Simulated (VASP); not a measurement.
# MgF2 (Sellaite): NMR shieldings, part 2 of 5

Wanted: the shieldings and field gradients at the nuclei of MgF2 (Sellaite). The cell is of the rutile type, one of the forms listed for this formula, which need not be the common one. The start is a cell from a database of measured crystal structures.

VASP 6.6.1, plane waves and PAW; the level of theory is named at each step.

So far. Step 2 (Ground state): The cell has a gap of 7.09 eV on this mesh and a pressure of +3.7 GPa, which holds the misfit of the given cell and coordinates with this functional, and any error of cutoff, mesh and data sets.

## Step 3: Shielding tensors

This step: chemical shifts by linear response (GIPAW), PBE; plane waves and PAW (Mg, F) (VASP 6.6.1).

LCHIMAG computes the induced currents by linear response. It needs tightly converged orbitals and a cutoff well above the default; LEFG adds the field gradients at no cost.

Contents of INCAR:

```
SYSTEM = MgF2
PREC = Accurate
ENCUT = 560
EDIFF = 1E-09
NELM = 100
ISMEAR = 0
SIGMA = 0.01
LREAL = .FALSE.
ALGO = Normal
GGA = PE
NBANDS = 22
LWAVE = .FALSE.
LCHARG = .FALSE.
KPAR = 2
LCHIMAG = .TRUE.
LEFG = .TRUE.
DQ = 0.001
ICHIBARE = 1
LNMR_SYM_RED = .TRUE.
```

Contents of POSCAR:

```
MgF2
1.0
    4.6250000000      0.0000000000      0.0000000000
    0.0000000000      4.6250000000      0.0000000000
    0.0000000000      0.0000000000      3.0520000000
Mg F
2 4
Direct
    0.5000000000      0.5000000000      0.5000000000
    0.0000000000      0.0000000000      0.0000000000
    0.8030000000      0.1970000000      0.5000000000
    0.6970000000      0.6970000000      0.0000000000
    0.1970000000      0.8030000000      0.5000000000
    0.3030000000      0.3030000000      0.0000000000
```

Contents of KPOINTS:

```
Automatic mesh
0
Gamma
4 4 8
0 0 0
```

PAW data sets: Mg and F (PBE family, release 64).

On the command line:

```console
$ mpirun -np 2 vasp_std
```

Log:

```text
[... set-up lines as in an earlier step ...]
 entering main loop
       N       E                     dE             d eps       ncg     rms          rms(c)
DAV:   1     0.189759286393E+03    0.18976E+03   -0.19332E+04  1400   0.147E+03
DAV:   2    -0.246009607293E+02   -0.21436E+03   -0.20768E+03  1662   0.320E+02
DAV:   3    -0.340371720225E+02   -0.94362E+01   -0.94071E+01  1608   0.669E+01
DAV:   4    -0.340974466125E+02   -0.60275E-01   -0.60268E-01  1470   0.606E+00
DAV:   5    -0.340977763995E+02   -0.32979E-03   -0.32978E-03  1602   0.449E-01    0.101E+01
DAV:   6    -0.314607806724E+02    0.26370E+01   -0.96899E+00  1512   0.234E+01    0.299E+00
DAV:   7    -0.314825695190E+02   -0.21789E-01   -0.12262E-01  1380   0.230E+00    0.191E+00
DAV:   8    -0.315126993440E+02   -0.30130E-01   -0.54775E-02  1488   0.258E+00    0.195E-01
DAV:   9    -0.315132800098E+02   -0.58067E-03   -0.34567E-03  1548   0.426E-01    0.778E-02
DAV:  10    -0.315135471087E+02   -0.26710E-03   -0.26926E-04  1428   0.145E-01    0.177E-02
DAV:  11    -0.315135462456E+02    0.86313E-06   -0.26021E-05  1596   0.416E-02    0.405E-03
DAV:  12    -0.315135469360E+02   -0.69044E-06   -0.33422E-06  1452   0.149E-02    0.319E-03
DAV:  13    -0.315135467697E+02    0.16631E-06   -0.89306E-07  1626   0.749E-03    0.562E-04
DAV:  14    -0.315135467717E+02   -0.19763E-08   -0.24490E-08  1434   0.128E-03    0.117E-04
DAV:  15    -0.315135467827E+02   -0.11017E-07   -0.87965E-10  1092   0.276E-04    0.275E-05
DAV:  16    -0.315135467822E+02    0.43792E-09   -0.53842E-11   906   0.655E-05
ion   1
     0.0000000    -0.2799498     0.0000000     0.3295722     0.0000000     0.0000000
     0.0000337    -0.2799498     0.0000000     0.3295722     0.0000000     0.0000000
     0.0000464    -0.2799498     0.0000000     0.3295722     0.0000000     0.0000000
     0.0000638    -0.2799498     0.0000000     0.3295722     0.0000000     0.0000000
     0.0000879    -0.2799498     0.0000000     0.3295722     0.0000000     0.0000000

     0.0000000    -3.6144506     0.0000000     4.0802592     0.0000000     0.0000000
     0.0000337    -3.6144469     0.0000000     4.0802550     0.0000000     0.0000000
     0.0000464    -3.6144445     0.0000000     4.0802523     0.0000000     0.0000000
     0.0000638    -3.6144406     0.0000000     4.0802479     0.0000000     0.0000000
     0.0000879    -3.6144340     0.0000000     4.0802404     0.0000000     0.0000000

ion   2
     0.0000000     0.2799498     0.0000000     0.3295722     0.0000000     0.0000000
     0.0000337     0.2799498     0.0000000     0.3295722     0.0000000     0.0000000
     0.0000464     0.2799498     0.0000000     0.3295722     0.0000000     0.0000000
     0.0000638     0.2799498     0.0000000     0.3295722     0.0000000     0.0000000
     0.0000879     0.2799498     0.0000000     0.3295722     0.0000000     0.0000000

     0.0000000     3.6144506     0.0000000     4.0802592     0.0000000     0.0000000
     0.0000337     3.6144469     0.0000000     4.0802550     0.0000000     0.0000000
     0.0000464     3.6144445     0.0000000     4.0802523     0.0000000     0.0000000
     0.0000638     3.6144406     0.0000000     4.0802479     0.0000000     0.0000000
     0.0000879     3.6144340     0.0000000     4.0802404     0.0000000     0.0000000

ion   3
     0.0000000     7.4750538    -0.0000000    -2.9549589     0.0000000     0.0000000
     0.0000310     7.4750537    -0.0000000    -2.9549588     0.0000000     0.0000000
     0.0000427     7.4750537    -0.0000000    -2.9549588     0.0000000     0.0000000
     0.0000588     7.4750535    -0.0000000    -2.9549588     0.0000000     0.0000000
     0.0000810     7.4750533    -0.0000000    -2.9549587     0.0000000     0.0000000

     0.0000000    34.2626284    -0.0000000   -12.4988537     0.0000000     0.0000000
     0.0000310    34.2626146    -0.0000000   -12.4988488     0.0000000     0.0000000
     0.0000427    34.2626054    -0.0000000   -12.4988455     0.0000000     0.0000000
     0.0000588    34.2625900    -0.0000000   -12.4988400     0.0000000     0.0000000
     0.0000810    34.2625640    -0.0000000   -12.4988308     0.0000000     0.0000000

ion   4
     0.0000000    -7.4750538    -0.0000000    -2.9549589     0.0000000    -0.0000000
     0.0000310    -7.4750537    -0.0000000    -2.9549588     0.0000000    -0.0000000
     0.0000427    -7.4750537    -0.0000000    -2.9549588     0.0000000    -0.0000000
     0.0000588    -7.4750535    -0.0000000    -2.9549588     0.0000000    -0.0000000
     0.0000810    -7.4750533    -0.0000000    -2.9549587     0.0000000    -0.0000000

     0.0000000   -34.2626284    -0.0000000   -12.4988537     0.0000000    -0.0000000
     0.0000310   -34.2626146    -0.0000000   -12.4988488     0.0000000    -0.0000000
     0.0000427   -34.2626054    -0.0000000   -12.4988455     0.0000000    -0.0000000
     0.0000588   -34.2625900    -0.0000000   -12.4988400     0.0000000    -0.0000000
     0.0000810   -34.2625640    -0.0000000   -12.4988308     0.0000000    -0.0000000

ion   5
     0.0000000     7.4750538    -0.0000000    -2.9549589    -0.0000000     0.0000000
     0.0000310     7.4750537    -0.0000000    -2.9549588    -0.0000000     0.0000000
     0.0000427     7.4750537    -0.0000000    -2.9549588    -0.0000000     0.0000000
     0.0000588     7.4750535    -0.0000000    -2.9549588    -0.0000000     0.0000000
     0.0000810     7.4750533    -0.0000000    -2.9549587    -0.0000000     0.0000000

     0.0000000    34.2626284    -0.0000000   -12.4988537    -0.0000000     0.0000000
     0.0000310    34.2626146    -0.0000000   -12.4988488    -0.0000000     0.0000000
     0.0000427    34.2626054    -0.0000000   -12.4988455    -0.0000000     0.0000000
     0.0000588    34.2625900    -0.0000000   -12.4988400    -0.0000000     0.0000000
     0.0000810    34.2625640    -0.0000000   -12.4988308    -0.0000000     0.0000000

ion   6
     0.0000000    -7.4750538    -0.0000000    -2.9549589     0.0000000     0.0000000
     0.0000310    -7.4750537    -0.0000000    -2.9549588     0.0000000     0.0000000
     0.0000427    -7.4750537    -0.0000000    -2.9549588     0.0000000     0.0000000
     0.0000588    -7.4750535    -0.0000000    -2.9549588     0.0000000     0.0000000
     0.0000810    -7.4750533    -0.0000000    -2.9549587     0.0000000     0.0000000

     0.0000000   -34.2626284    -0.0000000   -12.4988537     0.0000000     0.0000000
     0.0000310   -34.2626146    -0.0000000   -12.4988488     0.0000000     0.0000000
     0.0000427   -34.2626054    -0.0000000   -12.4988455     0.0000000     0.0000000
     0.0000588   -34.2625900    -0.0000000   -12.4988400     0.0000000     0.0000000
     0.0000810   -34.2625640    -0.0000000   -12.4988308     0.0000000     0.0000000

[...]
RLQ:   8    -0.203618072870E+01   -0.46616E-09   -0.82972E-10   952   0.931E-05
BDIR= 3  IDIR= 1  IQ= -1
DAV:   1    -0.480065850054E+03   -0.48007E+03   -0.32145E-02  1506   0.119E+00
DAV:   2    -0.480065996220E+03   -0.14617E-03   -0.14617E-03  1506   0.255E-01
DAV:   3    -0.480065996594E+03   -0.37425E-06   -0.37420E-06  1542   0.135E-02
DAV:   4    -0.480065996597E+03   -0.27752E-08   -0.28224E-08  1572   0.114E-03
DAV:   5    -0.480065996597E+03   -0.44679E-10   -0.28789E-10  1058   0.112E-04
       N       E                     dE             d eps       ncg     rms
RMM:   1    -0.100171359578E+03   -0.10017E+03   -0.93168E+01  2211   0.591E+01
RMM:   2    -0.101483008510E+03   -0.13116E+01   -0.30932E+00  2411   0.642E+00
RMM:   3    -0.101576954093E+03   -0.93946E-01   -0.52742E-02  2432   0.899E-01
RMM:   4    -0.101578696127E+03   -0.17420E-02   -0.43124E-03  2466   0.177E-01
RMM:   5    -0.101578860106E+03   -0.16398E-03   -0.11723E-04  2474   0.346E-02
RMM:   6    -0.101578864718E+03   -0.46121E-05   -0.11622E-05  2168   0.795E-03
RMM:   7    -0.101578865254E+03   -0.53577E-06   -0.42952E-07  1917   0.171E-03
RMM:   8    -0.101578865273E+03   -0.19679E-07   -0.46963E-08  1650   0.433E-04
RMM:   9    -0.101578865276E+03   -0.26260E-08   -0.26484E-09  1300   0.124E-04
RMM:  10    -0.101578865276E+03   -0.13237E-09   -0.30866E-10  1102   0.648E-05
BDIR= 3  IDIR= 1  IQ=  0
DAV:   1    -0.480066224725E+03   -0.48007E+03   -0.36246E-12   822   0.187E-05
DAV:   2    -0.480066224725E+03   -0.90381E-11    0.27119E-12   786   0.517E-06
       N       E                     dE             d eps       ncg     rms
RMM:   1    -0.100169169960E+03   -0.10017E+03   -0.93156E+01  2211   0.591E+01
RMM:   2    -0.101479812864E+03   -0.13106E+01   -0.30885E+00  2411   0.642E+00
RMM:   3    -0.101573346352E+03   -0.93533E-01   -0.52490E-02  2433   0.899E-01
RMM:   4    -0.101575073751E+03   -0.17274E-02   -0.42715E-03  2438   0.177E-01
RMM:   5    -0.101575235635E+03   -0.16188E-03   -0.11571E-04  2448   0.345E-02
RMM:   6    -0.101575240163E+03   -0.45281E-05   -0.11408E-05  2126   0.791E-03
RMM:   7    -0.101575240686E+03   -0.52358E-06   -0.41761E-07  1861   0.170E-03
RMM:   8    -0.101575240705E+03   -0.18997E-07   -0.45388E-08  1593   0.429E-04
RMM:   9    -0.101575240708E+03   -0.25239E-08   -0.25239E-09  1213   0.123E-04
RMM:  10    -0.101575240708E+03   -0.12535E-09   -0.29236E-10   993   0.647E-05
BDIR= 3  IDIR= 1  IQ=  1
DAV:   1    -0.480066312937E+03   -0.48007E+03   -0.32150E-02  1518   0.119E+00
DAV:   2    -0.480066459204E+03   -0.14627E-03   -0.14627E-03  1506   0.255E-01
DAV:   3    -0.480066459580E+03   -0.37620E-06   -0.37619E-06  1548   0.135E-02
DAV:   4    -0.480066459583E+03   -0.28355E-08   -0.28328E-08  1572   0.114E-03
DAV:   5    -0.480066459583E+03   -0.69917E-10   -0.29353E-10  1064   0.111E-04
       N       E                     dE             d eps       ncg     rms
RMM:   1    -0.100166961701E+03   -0.10017E+03   -0.93137E+01  2211   0.591E+01
RMM:   2    -0.101476037071E+03   -0.13091E+01   -0.30832E+00  2409   0.642E+00
RMM:   3    -0.101569164980E+03   -0.93128E-01   -0.52288E-02  2433   0.899E-01
RMM:   4    -0.101570880495E+03   -0.17155E-02   -0.42352E-03  2466   0.177E-01
RMM:   5    -0.101571040557E+03   -0.16006E-03   -0.11460E-04  2474   0.345E-02
RMM:   6    -0.101571045021E+03   -0.44643E-05   -0.11234E-05  2168   0.790E-03
RMM:   7    -0.101571045535E+03   -0.51362E-06   -0.40865E-07  1917   0.170E-03
RMM:   8    -0.101571045553E+03   -0.18458E-07   -0.44117E-08  1652   0.428E-04
RMM:   9    -0.101571045556E+03   -0.24404E-08   -0.24209E-09  1297   0.122E-04
RMM:  10    -0.101571045556E+03   -0.11917E-09   -0.27839E-10  1103   0.646E-05
BDIR= 3  IDIR= 2  IQ= -1
DAV:   1    -0.480066922931E+03   -0.48007E+03   -0.31679E-02  1500   0.119E+00
DAV:   2    -0.480067064349E+03   -0.14142E-03   -0.14142E-03  1518   0.249E-01
DAV:   3    -0.480067064687E+03   -0.33840E-06   -0.33850E-06  1560   0.131E-02
DAV:   4    -0.480067064689E+03   -0.24719E-08   -0.24879E-08  1566   0.107E-03
DAV:   5    -0.480067064690E+03   -0.14523E-09   -0.25631E-10  1070   0.106E-04
       N       E                     dE             d eps       ncg     rms
RMM:   1    -0.100547444794E+03   -0.10055E+03   -0.94918E+01  2265   0.593E+01
RMM:   2    -0.101619239965E+03   -0.10718E+01   -0.25741E+00  2465   0.606E+00
RMM:   3    -0.101691325601E+03   -0.72086E-01   -0.39461E-02  2486   0.818E-01
RMM:   4    -0.101692612820E+03   -0.12872E-02   -0.31763E-03  2497   0.158E-01
RMM:   5    -0.101692731313E+03   -0.11849E-03   -0.90767E-05  2498   0.317E-02
RMM:   6    -0.101692735101E+03   -0.37877E-05   -0.90956E-06  2185   0.735E-03
RMM:   7    -0.101692735530E+03   -0.42931E-06   -0.41051E-07  1905   0.169E-03
RMM:   8    -0.101692735550E+03   -0.19737E-07   -0.45542E-08  1677   0.439E-04
RMM:   9    -0.101692735553E+03   -0.25452E-08   -0.28426E-09  1330   0.132E-04
RMM:  10    -0.101692735553E+03   -0.14489E-09   -0.33053E-10  1139   0.674E-05
BDIR= 3  IDIR= 2  IQ=  0
DAV:   1    -0.480066224725E+03   -0.48007E+03   -0.31907E-12   822   0.187E-05
DAV:   2    -0.480066224725E+03   -0.11994E-10    0.11223E-12   786   0.517E-06
       N       E                     dE             d eps       ncg     rms
RMM:   1    -0.100548622171E+03   -0.10055E+03   -0.94932E+01  2269   0.593E+01
RMM:   2    -0.101620977685E+03   -0.10724E+01   -0.25744E+00  2465   0.606E+00
RMM:   3    -0.101692939786E+03   -0.71962E-01   -0.39301E-02  2486   0.817E-01
RMM:   4    -0.101694218099E+03   -0.12783E-02   -0.31603E-03  2471   0.158E-01
RMM:   5    -0.101694335630E+03   -0.11753E-03   -0.89574E-05  2482   0.316E-02
RMM:   6    -0.101694339351E+03   -0.37211E-05   -0.89591E-06  2150   0.731E-03
RMM:   7    -0.101694339773E+03   -0.42113E-06   -0.39955E-07  1877   0.167E-03
RMM:   8    -0.101694339792E+03   -0.19101E-07   -0.44173E-08  1636   0.434E-04
RMM:   9    -0.101694339794E+03   -0.24557E-08   -0.27212E-09  1281   0.130E-04
RMM:  10    -0.101694339794E+03   -0.13804E-09   -0.31481E-10  1087   0.671E-05
BDIR= 3  IDIR= 2  IQ=  1
DAV:   1    -0.480065237098E+03   -0.48007E+03   -0.31683E-02  1512   0.119E+00
DAV:   2    -0.480065378583E+03   -0.14148E-03   -0.14148E-03  1518   0.249E-01
DAV:   3    -0.480065378923E+03   -0.33918E-06   -0.33930E-06  1566   0.131E-02
DAV:   4    -0.480065378925E+03   -0.25678E-08   -0.24944E-08  1566   0.107E-03
DAV:   5    -0.480065378925E+03   -0.64574E-10   -0.25768E-10  1076   0.106E-04
       N       E                     dE             d eps       ncg     rms
RMM:   1    -0.100549271091E+03   -0.10055E+03   -0.94941E+01  2269   0.593E+01
RMM:   2    -0.101622108456E+03   -0.10728E+01   -0.25744E+00  2465   0.606E+00
RMM:   3    -0.101693933857E+03   -0.71825E-01   -0.39131E-02  2486   0.817E-01
RMM:   4    -0.101695202840E+03   -0.12690E-02   -0.31433E-03  2497   0.158E-01
RMM:   5    -0.101695319371E+03   -0.11653E-03   -0.88378E-05  2498   0.314E-02
RMM:   6    -0.101695323027E+03   -0.36559E-05   -0.88255E-06  2185   0.728E-03
RMM:   7    -0.101695323440E+03   -0.41303E-06   -0.38897E-07  1905   0.166E-03
RMM:   8    -0.101695323459E+03   -0.18500E-07   -0.42856E-08  1677   0.431E-04
RMM:   9    -0.101695323461E+03   -0.23709E-08   -0.26095E-09  1328   0.129E-04
RMM:  10    -0.101695323461E+03   -0.13135E-09   -0.29983E-10  1138   0.665E-05
       N       E                     dE             d eps       ncg     rms
RLQ:   1    -0.194117917158E+01   -0.19412E+01   -0.20508E+00  1765   0.579E+00
RLQ:   2    -0.199699671680E+01   -0.55818E-01   -0.94657E-02  2273   0.101E+00
RLQ:   3    -0.199858008689E+01   -0.15834E-02   -0.23373E-03  2230   0.135E-01
RLQ:   4    -0.199864503131E+01   -0.64944E-04   -0.97056E-05  2087   0.263E-02
RLQ:   5    -0.199864828111E+01   -0.32498E-05   -0.55919E-06  1754   0.534E-03
RLQ:   6    -0.199864850693E+01   -0.22581E-06   -0.37357E-07  1609   0.125E-03
RLQ:   7    -0.199864852242E+01   -0.15498E-07   -0.26752E-08  1251   0.298E-04
RLQ:   8    -0.199864852371E+01   -0.12879E-08   -0.20929E-09   921   0.991E-05
RLQ:   9    -0.199864852380E+01   -0.86204E-10   -0.16130E-10   697   0.579E-05
```

Elapsed: 11 min, on 2 MPI ranks of AMD EPYC 7R43, shared host; peak memory 0.66 GiB; 21 min of CPU time.

(Part 2 of 5 ends here.)

[Lines on the potential files, build, host, timing and source positions are cut from VASP's logs without a mark.]

[Logs are printed without paths, hosts, clocks, repeated set-up lines and the standing remarks that a program may print on its own settings, such as how far it seeks lower states.]

[Hosts, paths, dates, database ids (printed as entryN), source tags and the programs' standing remarks are cut or masked in the printed files.]
